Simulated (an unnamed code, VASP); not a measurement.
## Cross-check of ErAs between VASP and the unnamed code

Wanted: the spread between two codes on one cell, functional and k mesh. The cell is taken from a series of runs on this material, whose earlier steps may have relaxed, scaled, displaced or heated it; both programs get it as it stands.

Main program and level: unnamed code; plane waves, with VASP 6.6.1 beside it; BLYP with D3(BJ) and PBE with D3(BJ).

In doubt: a part-filled 4f shell, where there is one, can sit in one of many states, so energies may not be the lowest and differences between runs may mislead.

### Step 1. Set-up

It takes space group Fm-3m (No. 225, cubic). The conventional cell has a = 5.749 Å, b = 5.749 Å, c = 5.749 Å, α = 90.00°, β = 90.00°, γ = 90.00°. Nearest to Er lie 6 As at 2.87 Å. Nearest to As lie 6 Er at 2.87 Å. Farther neighbours are not listed.

### Step 2. The unnamed code: relaxation of cell and atoms, BLYP with D3(BJ)

The unnamed code runs on its default PAW (the set named soft_2) files.

The relaxed volume is the usual yardstick between codes: in a stiff, nearly cubic crystal its relative difference is about their pressure difference at one cell divided by the bulk modulus.

Input file input.yaml:

```yaml
crystal:
  lattice:
    - [0.0, 2.8742697483, 2.8742697483]
    - [2.8742697483, 0.0, 2.8742697483]
    - [2.8742697483, 2.8742697483, 0.0]
  atoms:
    - { symbol: Er, position: [0.5, 0.5, 0.5], spin: 3.0 }
    - { symbol: As, position: [0.0, 0.0, 0.0] }
kpoints:
  mp_grid: { grid: [10, 10, 10] }
hamiltonian:
  xc: blyp
  dispersion: d3bj
scf:
  occupations: { method: gaussian, width: 0.1 }
output:
  forces: true
  stress: true
  eigenvalues: true
  populations: true
magnetization:
  spin_polarized: true
relax:
  adjacent_minimum: "off"
  f_tol: 0.005
  max_steps: 60
  cell: { stress_tol: 0.03 }
```

Launch:

```console
> dft run input.yaml --threads 4 --pin off --max-ram 8192MiB --backend cpu --events-out ev --progress --plain --runs-dir out
```

Numbers of over 12 decimals in the logs are rounded to 6 here.

The program printed:

```text
Er: projections on atomic orbitals take those of the free atom [Kr 4d10] 4f12 5s2 5p6 5d0 6s2, of charge +0.00 (hamiltonian.pseudopotentials.projection_atoms); the dataset's partial waves leave at most 1.3e-4 of an orbital's norm unspanned inside its sphere
Engine: dft, x86_64-unknown-linux-gnu
Pseudopotentials: kind: paw
Pseudopotential: Er, paw, valence charge 22, recommended cutoff 420 eV (normal), Er.paw
Pseudopotential: As, paw, valence charge 15, recommended cutoff 420 eV (normal), As.paw
Functional definition: BLYP
  parameter beta = 0.0042
  parameter a = 0.04918
  parameter b = 0.132
  parameter c = 0.2533
  parameter d = 0.349
  exchange = b88_x(beta = beta)
  correlation = lyp_c(a = a, b = b, c = c, d = d)
Crystal: 2 atoms, lattice volume = 47.491 Å³
Basis set: ecut = 420 eV, 941 PW (Γ), exchange–correlation on 60×60×60 points (8 copies of the dense FFT grid, shifted against one another)
Bands: 24, of which v1, the nominal top of the filled ones, is band 19 counted from 1 (18 counted from 0)
Symmetry: 48 space group operations
Space group: Fm-3m (ITA 225), of the structure as read, at distance tolerance 3.6e-5 Å
Magnetic group: BNS 225.116 (UNI 1618), of the structure as read, at distance tolerance 3.6e-5 Å
k-points: 47 of 1000
Non-local potential: Er, projectors of the file, l = 0: 3, l = 1: 2, l = 2: 2, l = 3: 3
Non-local potential: As, projectors of the file, l = 0: 2, l = 1: 2, l = 2: 3, l = 3: 1
PAW form: soft (Blöchl's): semilocal exchange-correlation on the pseudo side does not see the compensation charge
PAW frozen core: Er, regenerated for the run's functional, and the local potential with it (the file was generated under x = pbe(κ = 0.804, μ = 0.219515), c = pbe(β = 0.066725))
PAW frozen core: As, regenerated for the run's functional, and the local potential with it (the file was generated under x = pbe(κ = 0.804, μ = 0.219515), c = pbe(β = 0.066725))
PAW one-centre angular grid: Er, 590 points (default); XC on 64 Gauss nodes
PAW one-centre angular grid: As, 590 points (default); XC on 64 Gauss nodes
Initial density: superposition of atomic densities (chi_scale 0.1, normalization cell, long waves kept (reshape's long-wave potential 0.00 eV rms))
Starting moments: Σ|m| = 3 μB on 1 of 2 sites
Initial wavefunctions: pseudopotential atomic-orbital guess
Functional: x = b88, c = lyp
SCF iter   1: F=—  HF=-16981.020811 eV  |F-HF|=—  |Δ(HF+E_count)|=         —  Δρ=3.17e-2 (↑2.47e-2 ↓3.17e-2)  dr2=1.93e0  dr2_m=2.59e-2  M=2.549 μB ∫|m|=2.549 μB  β_m=0.30  ethr=3.10e-3  ⟨swp⟩=5.3  Hψ=8737  notcnv=0
Mixer restart at iter 1: flushing history
preconditioner: auto → Kerker (q_TF=auto, 2.617 Å⁻¹)  [metal: Δε(μ)=0.007 eV  Ē_g=17.309 eV  σ=0.100 eV  W_gap=0.04  n_scr=14 (ndim 8)  ℏωp=31.9 eV  f_vac=0.000  D(μ)=24.58/eV (n_scr^D=724)]
spin=Collinear: Kerker preconditioning applied to the charge; magnetization (m = ρ↑ − ρ↓) channel mixes plain (no charge-response kernel on spin).
SCF iter   2: F=—  HF=-16980.892059 eV  |F-HF|=—  |Δ(HF+E_count)|=   1.29e-1  Δρ=2.12e-2 (↑1.64e-2 ↓2.12e-2)  dr2=7.37e-1  dr2_m=1.85e-2  M=2.570 μB ∫|m|=2.570 μB  β_m=0.49  ethr=3.10e-3  ⟨swp⟩=2.5  Hψ=4198  notcnv=0  defer=20
SCF iter   3: F=—  HF=-16980.937244 eV  |F-HF|=—  |Δ(HF+E_count)|=   4.52e-2  Δρ=1.23e-2 (↑1.04e-2 ↓1.23e-2)  dr2=2.52e-1  dr2_m=6.32e-3  M=2.580 μB ∫|m|=2.582 μB  β_m=0.49  ethr=1.99e-3  ⟨swp⟩=2.5  Hψ=4179  notcnv=0  defer=20
SCF iter   4: F=—  HF=-16983.487429 eV  |F-HF|=—  |Δ(HF+E_count)|=         —  Δρ=3.34e-2 (↑4.57e-3 ↓3.34e-2)  dr2=1.32e-1  dr2_m=1.16e-1  M=2.657 μB ∫|m|=2.667 μB  β_m=1.00  ethr=6.82e-4  ⟨swp⟩=3.0  Hψ=4905  notcnv=0  defer=21
Mixer restart at iter 4: flushing history
SCF iter   5: F=—  HF=-16981.330122 eV  |F-HF|=—  |Δ(HF+E_count)|=    2.16e0  Δρ=9.45e-3 (↑9.45e-3 ↓6.56e-3)  dr2=7.82e-2  dr2_m=1.10e-3  M=2.670 μB ∫|m|=2.676 μB  β_m=0.66  ethr=1.35e-4  ⟨swp⟩=4.4  Hψ=7044  notcnv=0  defer=18
SCF iter   6: F=—  HF=-16981.298510 eV  |F-HF|=—  |Δ(HF+E_count)|=   3.16e-2  Δρ=2.40e-2 (↑1.20e-2 ↓2.40e-2)  dr2=4.92e-1  dr2_m=1.71e-2  M=2.774 μB ∫|m|=2.782 μB  β_m=0.39  ethr=1.35e-4  ⟨swp⟩=5.8  Hψ=8263  notcnv=0  defer=13
SCF iter   7: F=—  HF=-16981.128791 eV  |F-HF|=—  |Δ(HF+E_count)|=   1.70e-1  Δρ=9.83e-3 (↑2.27e-3 ↓9.83e-3)  dr2=6.33e-2  dr2_m=7.22e-3  M=2.743 μB ∫|m|=2.750 μB  β_m=0.17  ethr=1.35e-4  ⟨swp⟩=3.1  Hψ=6178  notcnv=0  defer=12
SCF iter   8: F=—  HF=-16981.159412 eV  |F-HF|=—  |Δ(HF+E_count)|=   3.06e-2  Δρ=4.71e-3 (↑9.59e-4 ↓4.71e-3)  dr2=1.39e-2  dr2_m=2.47e-3  M=2.762 μB ∫|m|=2.770 μB  β_m=0.49  ethr=1.35e-4  ⟨swp⟩=2.1  Hψ=5182  notcnv=0  defer=14
SCF iter   9: F=—  HF=-16981.167550 eV  |F-HF|=—  |Δ(HF+E_count)|=   8.14e-3  Δρ=1.57e-3 (↑9.55e-4 ↓1.57e-3)  dr2=1.15e-3  dr2_m=3.75e-4  M=2.816 μB ∫|m|=2.824 μB  β_m=0.57  ethr=3.75e-5  ⟨swp⟩=2.7  Hψ=4873  notcnv=0  defer=14
[...]
SCF 2 converged in 8 iterations: F = -16981.172881 eV  dr2 = 9.44e-8
relax step   2: F+E_penalty+E_count = -16981.17288068 eV  Δ(F+E_penalty+E_count) = -1.030e-4 eV  max|allowed force component| = 1.104e-28 eV/Å  Δτ_max = 0.0000 Å  P = +0.254 GPa  Ω = 47.125 Å³  energy of the carried Pulay correction = +5.697e-5 eV  (8 SCF iters, dr2 threshold 2.00e-7 eV, accepted)
[...]
relax step   3: F+E_penalty+E_count = -16981.17298706 eV  Δ(F+E_penalty+E_count) = -1.064e-4 eV  max|allowed force component| = 1.775e-29 eV/Å  Δτ_max = 0.0000 Å  P = -0.002 GPa  Ω = 47.295 Å³  energy of the carried Pulay correction = +3.046e-5 eV  (7 SCF iters, dr2 threshold 1.61e-7 eV, accepted)
[...]
relax step   4: F+E_penalty+E_count = -16981.17295474 eV  Δ(F+E_penalty+E_count) = +3.233e-5 eV  max|allowed force component| = 2.312e-29 eV/Å  Δτ_max = 0.0000 Å  P = -0.002 GPa  Ω = 47.295 Å³  stress off target by 2.09e-3 GPa  SCF on the basis re-selected at this cell (its energy is not comparable with the rows above)  (8 SCF iters)
basis re-selected at this cell: Δ(F+E_penalty+E_count) = +3.233e-5 eV, ΔP = +0.000 GPa vs the last step (what re-selecting the basis moved, of the pressure what is left beyond the Pulay correction that the steps carried, after the strain that the cell walked since its last selection, with what the two solves' SCF thresholds leave and, on support functions, any second-order correction that the steps lacked; it is no m [...]
SCF converged after 8 iterations
Magnetization: 2.7946 μB (19.8973 up, 17.1027 down)
Absolute magnetization: 2.7977 μB (∫|ρ↑−ρ↓|, with the PAW one-centre terms)
Spin contamination: 0.0109 ħ² per cell (⟨S²⟩ above its minimum at these occupations)
Per-site moments (μB) at R_I (Å): [(2.702718, 1.184003), (0.045362, 1.184003)]
Free energy (F): -16981.172955 eV
Harris-Foulkes:  -16981.172955 eV  (|F-HF|=7.28e-12)
Internal energy: -16981.142411 eV  (E = F + TS)
E sigma→0 (E₀):  -16981.157683 eV
Entropy (-TS):   -0.030544 eV (-15.272 meV/atom)
Fermi energy:    12.730869 eV
--- Per-component energies (eV) ---
  E_band       = -158.024161
  E_kinetic    = 489.085259
  E_local      = -5968.688395  (includes V_loc(G=0)·N_el)
  E_nonlocal   = -17.284444
  E_hartree    = 2766.114975
  E_xc         = -274.874033
  E_vxc        = -307.286117  (∫ρ·V_xc dr)
  E_paw        = -8994.823198  (= ΣΔE_a)
  E_vpaw       = 113.919550  (= ΣTr[D̂ρ^β])
  E_aug_tail   = 0.000010  (compensation charges beyond the density's cutoff)
  E_ewald      = -4978.994716
  E_disp       = -1.944985  (pairwise vdW)
  E_core_change = 0.267116  (= ΣΔE_core)
  E_smearing   = -0.030544  (= −TS)
  E_closure    = 0.000000  (closes the sum)
  Σ components = -16981.172955   (vs F -16981.172955, Δ=0.00e0)
--- Forces (eV/Å), atoms counted from 1 ---
  atom   1  Er     0.00000000     0.00000000    -0.00000000
  atom   2  As    -0.00000000     0.00000000    -0.00000000
  max |Σ_I F_I| component: 4.63e-29 eV/Å
--- Stress (GPa, compression-positive) ---
       -0.002091      -0.000000      -0.000000
       -0.000000      -0.002091      -0.000000
       -0.000000      -0.000000      -0.002091
  P = ⅓ Tr σ = -0.0021 GPa (-0.021 kbar)
--- Band table (eV; the first three rows and the last of 94) ---
  k-point 0 ↑: bands = [... 15 lower, 10.2007, 10.2007, 13.9005, 13.9005, 13.9005, 14.9833, 14.9833, 14.9833, ... 1 higher]
  k-point 1 ↑: bands = [... 15 lower, 10.2076, 10.2076, 12.9240, 13.3286, 13.3286, 15.2145, 15.2145, 15.2953, ... 1 higher]
  k-point 2 ↑: bands = [... 15 lower, 10.2296, 10.2296, 11.5495, 12.4956, 12.4956, 15.5468, 15.6946, 15.6946, ... 1 higher]
  k-point 46 ↓: bands = [... 15 lower, 11.7839, 11.7844, 12.8035, 12.8114, 12.9526, 15.8925, 17.3804, 17.4369, ... 1 higher]
--- Relaxed structure (3 steps of the walk, 3 accepted, 1 SCFs on fresh bases) ---
  F+E_penalty+E_count = -16981.17295474 eV   max|allowed force component| = 2.312e-29 eV/Å   (the final SCF, on the basis selected at the relaxed cell)
  cell:  # Å, volume = 47.2951 Å³
    - [0, 2.870309, 2.870309]
    - [2.870309, 0, 2.870309]
    - [2.870309, 2.870309, 0]
  atoms:
    - { symbol: Er, position: [0.5, 0.5, 0.5] }
    - { symbol: As, position: [0, 0, 0] }
--- Löwdin populations: 2 sites ---
  site symbol       q [e]    m [muB]
     0     Er     21.8381     2.6967
     1     As     15.1187     0.0855
  spilling = 0.001167 (of n_electrons = 37.000000)
```

Run time: 53 s. Hardware: 4 threads of Intel Xeon at 2.50GHz (Skylake/Cascade Lake), shared host; peak memory 0.5 GiB.

(Part 1 of 3 ends here.)

[Lines on the potential files, build, host, timing and source positions are cut from VASP's logs without a mark.]

[Logs are printed without paths, hosts, clocks, repeated set-up lines and the standing remarks that a program may print on its own settings, such as how far it seeks lower states.]

[Hosts, paths, dates, database ids (printed as entryN), source tags and the programs' standing remarks are cut or masked in the printed files.]

[VASP runs that did not converge can be left out without a line of their own.]
